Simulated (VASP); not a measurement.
# ZrRu (Pm-3m) in VASP: density of states with PBE

Aim: the density of states of ZrRu with PBE.

Everything below comes from runs of VASP 6.6.1. Logs are shortened: lines on timing, memory, paths and dates and some standing lists are left out, and cuts for length are marked.

### Step 1. Starting point

Symmetry: Pm-3m, No. 221, cubic system. Conventional cell: a = 3.270 Å, b = 3.270 Å, c = 3.270 Å, α = 90.00°, β = 90.00°, γ = 90.00°. Around Zr (site symmetry m-3m) lie 8 Ru at 2.83 Å. Around Ru (site symmetry m-3m) lie 8 Zr at 2.83 Å.

### Step 2. Density of states, PBE

POSCAR

```
ZrRu
1.0
    3.2701263220      0.0000000000      0.0000000000
    0.0000000000      3.2701263220      0.0000000000
    0.0000000000      0.0000000000      3.2701263220
Zr Ru
1 1
Direct
    0.5000000000      0.5000000000      0.5000000000
    0.0000000000      0.0000000000      0.0000000000
```

INCAR.step1

```
SYSTEM = ZrRu
ALGO = Fast ; EDIFF = 1E-6
ENCUT = 520 ; GGA = PE
ISIF = 2 ; ISMEAR = 0
LASPH = .True. ; LCHARG = .True.
LMAXMIX = 4 ; LREAL = .False.
LWAVE = .False. ; NBANDS = 20
NELM = 100 ; PREC = Accurate
SIGMA = 0.1
```

KPOINTS.step1

```
k-points
0
Gamma
  14 14 14
  0 0 0
```

INCAR.step2

```
SYSTEM = ZrRu
ALGO = Fast ; EDIFF = 1E-6
ENCUT = 520 ; GGA = PE
ICHARG = 11 ; ISIF = 2
ISMEAR = -5 ; LASPH = .True.
LCHARG = .False. ; LMAXMIX = 4
LORBIT = 10 ; LREAL = .False.
LWAVE = .False. ; NBANDS = 20
NEDOS = 1001 ; NELM = 100
PREC = Accurate ; SIGMA = 0.1
```

KPOINTS.step2

```
k-points
0
Gamma
  21 21 21
  0 0 0
```

Potentials or basis: VASP PAW PBE potentials, release 64 (Zr_sv, Ru_pv).

Command:

```sh
cat potpaw_PBE.64/Zr_sv/POTCAR potpaw_PBE.64/Ru_pv/POTCAR > POTCAR
cp INCAR.step1 INCAR
cp KPOINTS.step1 KPOINTS
mpirun -np 1 vasp_std > vasp.out
cp INCAR.step2 INCAR
cp KPOINTS.step2 KPOINTS
mpirun -np 1 vasp_std > vasp.out
```

OUTCAR:

```text
SYSTEM = ZrRu
   EDIFF = 1E-6
   ENCUT = 520
   GGA = PE
   ICHARG = 11
   ISIF = 2
   ISMEAR = -5
   LASPH = .True.
   LORBIT = 10
   LREAL = .False.
   NELM = 100
   PREC = Accurate

 ion  position               nearest neighbor table
   1  0.500  0.500  0.500-   2 2.83   2 2.83   2 2.83   2 2.83   2 2.83   2 2.83   2 2.83   2 2.83

   2  0.000  0.000  0.000-   1 2.83   1 2.83   1 2.83   1 2.83   1 2.83   1 2.83   1 2.83   1 2.83

  LATTYP: Found a simple cubic cell.
 ALAT       =     3.2701263220

  Lattice vectors:

 A1 = (   3.2701263220,   0.0000000000,   0.0000000000)
 A2 = (   0.0000000000,   3.2701263220,   0.0000000000)
 A3 = (   0.0000000000,   0.0000000000,   3.2701263220)

Analysis of symmetry for initial positions (statically):
=====================================================================
 Subroutine PRICEL returns:
 Original cell was already a primitive cell.

 Routine SETGRP: Setting up the symmetry group for a
 simple cubic supercell.

 Subroutine GETGRP returns: Found 48 space group operations
 (whereof 48 operations were pure point group operations)
 out of a pool of 48 trial point group operations.

The static configuration has the point symmetry O_h .

Analysis of symmetry for dynamics (positions and initial velocities):
=====================================================================
 Subroutine PRICEL returns:
 Original cell was already a primitive cell.

 Routine SETGRP: Setting up the symmetry group for a
 simple cubic supercell.

 Subroutine GETGRP returns: Found 48 space group operations
 (whereof 48 operations were pure point group operations)
 out of a pool of 48 trial point group operations.

The dynamic configuration has the point symmetry O_h .

 Subroutine INISYM returns: Found 48 space group operations
 (whereof 48 operations are pure point group operations),
 and found     1 'primitive' translations

----------------------------------------------------------------------------------------

                                     Primitive cell

  volume of cell :      34.9698

  direct lattice vectors                    reciprocal lattice vectors
     3.270126322  0.000000000  0.000000000     0.305798584  0.000000000  0.000000000
     0.000000000  3.270126322  0.000000000     0.000000000  0.305798584  0.000000000
     0.000000000  0.000000000  3.270126322     0.000000000  0.000000000  0.305798584

  length of vectors
     3.270126322  3.270126322  3.270126322     0.305798584  0.305798584  0.305798584

  position of ions in fractional coordinates (direct lattice)
     0.500000000  0.500000000  0.500000000
     0.000000000  0.000000000  0.000000000

  ion indices of the primitive-cell ions
   primitive index   ion index
                 1           1
                 2           2

----------------------------------------------------------------------------------------

 KPOINTS: k-points

Automatic generation of k-mesh.
 Grid dimensions read from file:
 generate k-points for:   21   21   21

 Generating k-lattice:

  Cartesian coordinates                     Fractional coordinates (reciprocal lattice)
     0.014561837  0.000000000  0.000000000     0.047619048  0.000000000  0.000000000
     0.000000000  0.014561837  0.000000000     0.000000000  0.047619048  0.000000000
     0.000000000  0.000000000  0.014561837     0.000000000  0.000000000  0.047619048

  Length of vectors
     0.014561837  0.014561837  0.014561837

  Shift w.r.t. Gamma in fractional coordinates (k-lattice)
     0.000000000  0.000000000  0.000000000

 TETIRR: Found   4601 inequivalent tetrahedra from    55566

 Subroutine IBZKPT returns following result:
 ===========================================

 Found    286 irreducible k-points:

 Following reciprocal coordinates:
            Coordinates               Weight
  0.000000  0.000000  0.000000      1.000000
  0.047619  0.000000  0.000000      6.000000
  0.095238  0.000000  0.000000      6.000000
  0.142857  0.000000  0.000000      6.000000
  0.190476  0.000000  0.000000      6.000000
  0.238095  0.000000  0.000000      6.000000
[... 16 lines left out ...]
  0.142857  0.095238  0.000000     24.000000
  0.190476  0.095238  0.000000     24.000000
 [... further k-points ...]
   k-points           NKPTS =    286   k-points in BZ     NKDIM =    286   number of bands    NBANDS=     20
   number of dos      NEDOS =   1001   number of ions     NIONS =      2
   total plane-waves  NPLWV =  13824
   dimension x,y,z NGX =    24 NGY =   24 NGZ =   24
   dimension x,y,z NGXF=    48 NGYF=   48 NGZF=   48
   ions per type =               1   1
   NGX,Y,Z   is equivalent  to a cutoff of  12.20, 12.20, 12.20 a.u.
   NGXF,Y,Z  is equivalent  to a cutoff of  24.40, 24.40, 24.40 a.u.
 SYSTEM =  ZrRu
   PREC   = accura    normal or accurate (medium, high low for compatibility)
   ISTART =      0    job   : 0-new  1-cont  2-samecut
   ICHARG =     11    charge: 1-file 2-atom 10-const
   ISPIN  =      1    spin polarized calculation?
   LNONCOLLINEAR =      F non collinear calculations
   LSORBIT =      F    spin-orbit coupling
   LASPH  =      T    aspherical Exc in radial PAW
   ENCUT  =  520.0 eV  38.22 Ry    6.18 a.u.   6.08  6.08  6.08*2*pi/ulx,y,z
   NELM   =    100;   NELMIN=  2; NELMDL=  0     # of ELM steps
   EDIFF  = 0.1E-05   stopping-criterion for ELM
   LREAL  =      F    real-space projection
   EDIFFG = 0.1E-04   stopping-criterion for IOM
   NSW    =      0    number of steps for IOM
   IBRION =     -1    ionic relax: 0-MD 1-quasi-New 2-CG
   NFREE  =      0    steps in history (QN), initial steepest desc. (CG)
   ISIF   =      2    stress and relaxation
   ISYM   =      2    0-nonsym 1-usesym 2-fastsym
   POTIM  = 0.5000    time-step for ionic-motion
   TEBEG  =    0.0;   TEEND  =   0.0 temperature during run
   PSTRESS=    0.0 pullay stress
   NELECT =      26.0000    total number of electrons
   NUPDOWN=      -1.0000    fix difference up-down
   EMIN   =  10.00;   EMAX   =-10.00  energy-range for DOS
   EFERMI =   0.00;   METHOD = LEGACY
   ISMEAR =    -5;   SIGMA  =   0.10  broadening in eV -4-tet -1-fermi 0-gaus
   EFERMI_NEDOS =   21; number of points for ismear=-14 and -15
   IALGO  =     68    algorithm
   IMIX   =      4    mixing-type and parameters
     AMIX     =   0.40;   BMIX     =  1.00
     AMIX_MAG =   1.60;   BMIX_MAG =  1.00
  volume/ion in A,a.u.               =      17.48       117.99
  Fermi-wavevector in a.u.,A,eV,Ry     =   1.483092  2.802637 29.926855  2.199562
  Thomas-Fermi vector in A             =   2.596797
   LORBIT       =     10    0 simple, 1 ext, 2 COOP (PROOUT), +10 PAW based schemes
   GGA     = PE    functional components
   LHFCALC =     F    Hartree Fock is set to
   AEXX    =    0.0000 exact exchange contribution
   IVDW    =     0    specifies the selected vdW correction
   LEPSILON=     F    determine dielectric tensor
   LRPA    =     F    only Hartree local field effects (RPA)
 non-spin polarized calculation
 RMM-DIIS sequential band-by-band and
 Fermi weights with tetrahedron method with Bloechl corrections
  energy-cutoff  :      520.00
  volume of cell :       34.97
 maximum number of plane-waves:       958

 number of electron      26.0000004 magnetization

 Free energy of the ion-electron system (eV)
  ---------------------------------------------------
  ext. energy  EPLUGINS =         0.00000000
  ---------------------------------------------------
  free energy    TOTEN  =       -19.05865923 eV

  energy without entropy =      -19.05865923  energy(sigma->0) =      -19.05865923

 E-fermi :  11.0830     XC(G=0): -12.5295

 val. band max:       11.1276332376   @ k =   0.4762   0.3333   0.0476
 cond. band min:      11.0812680629   @ k =   0.3333   0.0476   0.0476
 fundamental gap:     -0.0463651747
 Fermi energy:        11.0829612438

 k-point     1 :       0.0000    0.0000    0.0000
  band No.  band energies     occupation
      1     -37.8428      2.00000
      2     -31.4739      2.00000
      3     -31.4739      2.00000
      4     -31.4739      2.00000
      5     -15.6739      2.00000
      6     -15.6739      2.00000
[... 12 lines left out ...]
     19      19.4587      0.00000
     20      19.4587      0.00000

 k-point     2 :       0.0476    0.0000    0.0000
  band No.  band energies     occupation
      1     -37.8422      2.00000
      2     -31.4752      2.00000
      3     -31.4737      2.00000
      4     -31.4737      2.00000
      5     -15.6851      2.00000
      6     -15.6735      2.00000
[... 12 lines left out ...]
     19      19.3194      0.00000
     20      19.6760      0.00000

 k-point     3 :       0.0952    0.0000    0.0000
  band No.  band energies     occupation
      1     -37.8403      2.00000
      2     -31.4789      2.00000
      3     -31.4732      2.00000
      4     -31.4732      2.00000
      5     -15.7175      2.00000
      6     -15.6725      2.00000
[... 12 lines left out ...]
     19      18.9365      0.00000
     20      20.2357      0.00000

 k-point     4 :       0.1429    0.0000    0.0000
  band No.  band energies     occupation
      1     -37.8374      2.00000
      2     -31.4846      2.00000
      3     -31.4723      2.00000
      4     -31.4723      2.00000
      5     -15.7680      2.00000
      6     -15.6708      2.00000
[... 429 lines left out ...]
 k-point    23 :       0.1429    0.0952    0.0000
  band No.  band energies     occupation
      1     -37.8347      2.00000
      2     -31.4851      2.00000
      3     -31.4766      2.00000
      4     -31.4715      2.00000
      5     -15.7667      2.00000
      6     -15.7112      2.00000
[... 12 lines left out ...]
     19      18.9353      0.00000
     20      20.5304      0.00000

 k-point    24 :       0.1905    0.0952    0.0000
  band No.  band energies     occupation
      1     -37.8308      2.00000
      2     -31.4924      2.00000
      3     -31.4760      2.00000
      4     -31.4704      2.00000
      5     -15.8287      2.00000
      6     -15.7086      2.00000
[... 12 lines left out ...]
     19      18.3283      0.00000
     20      21.3013      0.00000

 [... further k-points ...]

------------------------ aborting loop because EDIFF is reached ----------------------------------------

  FORCE on cell =-STRESS in cart. coord.  units (eV):
  Direction    XX          YY          ZZ          XY          YZ          ZX
  --------------------------------------------------------------------------------------
  -------------------------------------------------------------------------------------
  Total        0.1103122      0.1103122      0.1103122     -0.0000000     -0.0000000      0.0000000
  in kB        5.0540605      5.0540605      5.0540605     -0.0000000     -0.0000000      0.0000000
  external PRESSURE =       5.0540605 kB  Pullay stress =       0.0000000 kB

 VOLUME and BASIS-vectors are now :
 -----------------------------------------------------------------------------
  energy-cutoff  :      520.00
  volume of cell :       34.97
      direct lattice vectors                 reciprocal lattice vectors
     3.270126322  0.000000000  0.000000000     0.305798584  0.000000000  0.000000000
     0.000000000  3.270126322  0.000000000     0.000000000  0.305798584  0.000000000
     0.000000000  0.000000000  3.270126322     0.000000000  0.000000000  0.305798584

 POSITION                                       TOTAL-FORCE (eV/Angst)
 -----------------------------------------------------------------------------------
      1.63506      1.63506      1.63506         0.000000      0.000000      0.000000
      0.00000      0.00000      0.00000         0.000000      0.000000      0.000000
 -----------------------------------------------------------------------------------
    total drift:                                0.000000      0.000000     -0.000000

  FREE ENERGIE OF THE ION-ELECTRON SYSTEM (eV)
  ---------------------------------------------------
  free  energy   TOTEN  =       -19.0586592315 eV

  energy  without entropy=      -19.0586592315  energy(sigma->0) =      -19.05865923

 total charge

# of ion       s       p       d       tot
------------------------------------------
    1        2.238   6.012   1.571   9.820
    2        0.384   6.198   6.083  12.666
--------------------------------------------------
tot          2.622  12.210   7.654  22.486
```

It took 1.8 min on 1 thread of Intel Xeon Platinum 8488C (Sapphire Rapids), shared host; peak memory 0.3 GiB.

Results:

```yaml
Valence_electrons_inside_the_program's_atomic_spheres: Zr 9.82; Ru 12.67
```

States per cell in windows of 0.5 eV (zero at the Fermi level; states under -8 eV left out):
```tsv
from (eV)	total	Ru2_d	Zr1_d	Ru2_p	Ru2_s	Zr1_p	Zr1_s
-8.0	0.00	0.00	0.00	0.00	0.00	0.00	0.00
-7.5	0.00	0.00	0.00	0.00	0.00	0.00	0.00
-7.0	0.01	0.00	0.00	0.00	0.00	0.00	0.00
-6.5	0.04	0.00	0.00	0.00	0.01	0.00	0.01
-6.0	0.09	0.00	0.00	0.00	0.02	0.00	0.01
-5.5	0.11	0.00	0.00	0.00	0.02	0.00	0.02
-5.0	0.40	0.08	0.04	0.01	0.06	0.01	0.03
-4.5	1.08	0.37	0.15	0.01	0.09	0.01	0.05
-4.0	1.82	0.78	0.25	0.03	0.08	0.03	0.07
-3.5	1.06	0.52	0.15	0.02	0.02	0.01	0.03
-3.0	2.39	1.44	0.36	0.03	0.01	0.03	0.00
-2.5	1.31	0.82	0.17	0.02	0.01	0.02	0.00
-2.0	2.06	1.29	0.21	0.04	0.03	0.04	0.01
-1.5	1.15	0.66	0.12	0.05	0.02	0.03	0.01
-1.0	0.42	0.14	0.07	0.03	0.01	0.02	0.01
-0.5	0.27	0.10	0.06	0.01	0.01	0.01	0.00
0.0	0.50	0.25	0.12	0.01	0.01	0.01	0.00
0.5	1.24	0.57	0.35	0.03	0.04	0.01	0.01
1.0	1.65	0.52	0.68	0.06	0.02	0.02	0.01
1.5	1.40	0.38	0.63	0.05	0.01	0.02	0.00
2.0	1.26	0.27	0.64	0.05	0.01	0.02	0.00
2.5	0.50	0.08	0.29	0.02	0.00	0.00	0.00
3.0	0.47	0.08	0.28	0.01	0.00	0.01	0.00
3.5	0.78	0.13	0.51	0.01	0.00	0.01	0.00
4.0	1.19	0.22	0.80	0.01	0.00	0.01	0.00
4.5	0.58	0.11	0.39	0.01	0.00	0.01	0.00
5.0	0.23	0.04	0.13	0.01	0.00	0.01	0.00
5.5	0.57	0.04	0.33	0.03	0.01	0.01	0.03
6.0	0.36	0.04	0.17	0.03	0.01	0.02	0.01
6.5	0.37	0.04	0.14	0.03	0.01	0.02	0.01
7.0	0.31	0.03	0.10	0.03	0.02	0.02	0.01
7.5	0.29	0.03	0.09	0.03	0.01	0.02	0.01
```

Caveat: tetrahedron occupations give inexact forces and stress in metals.
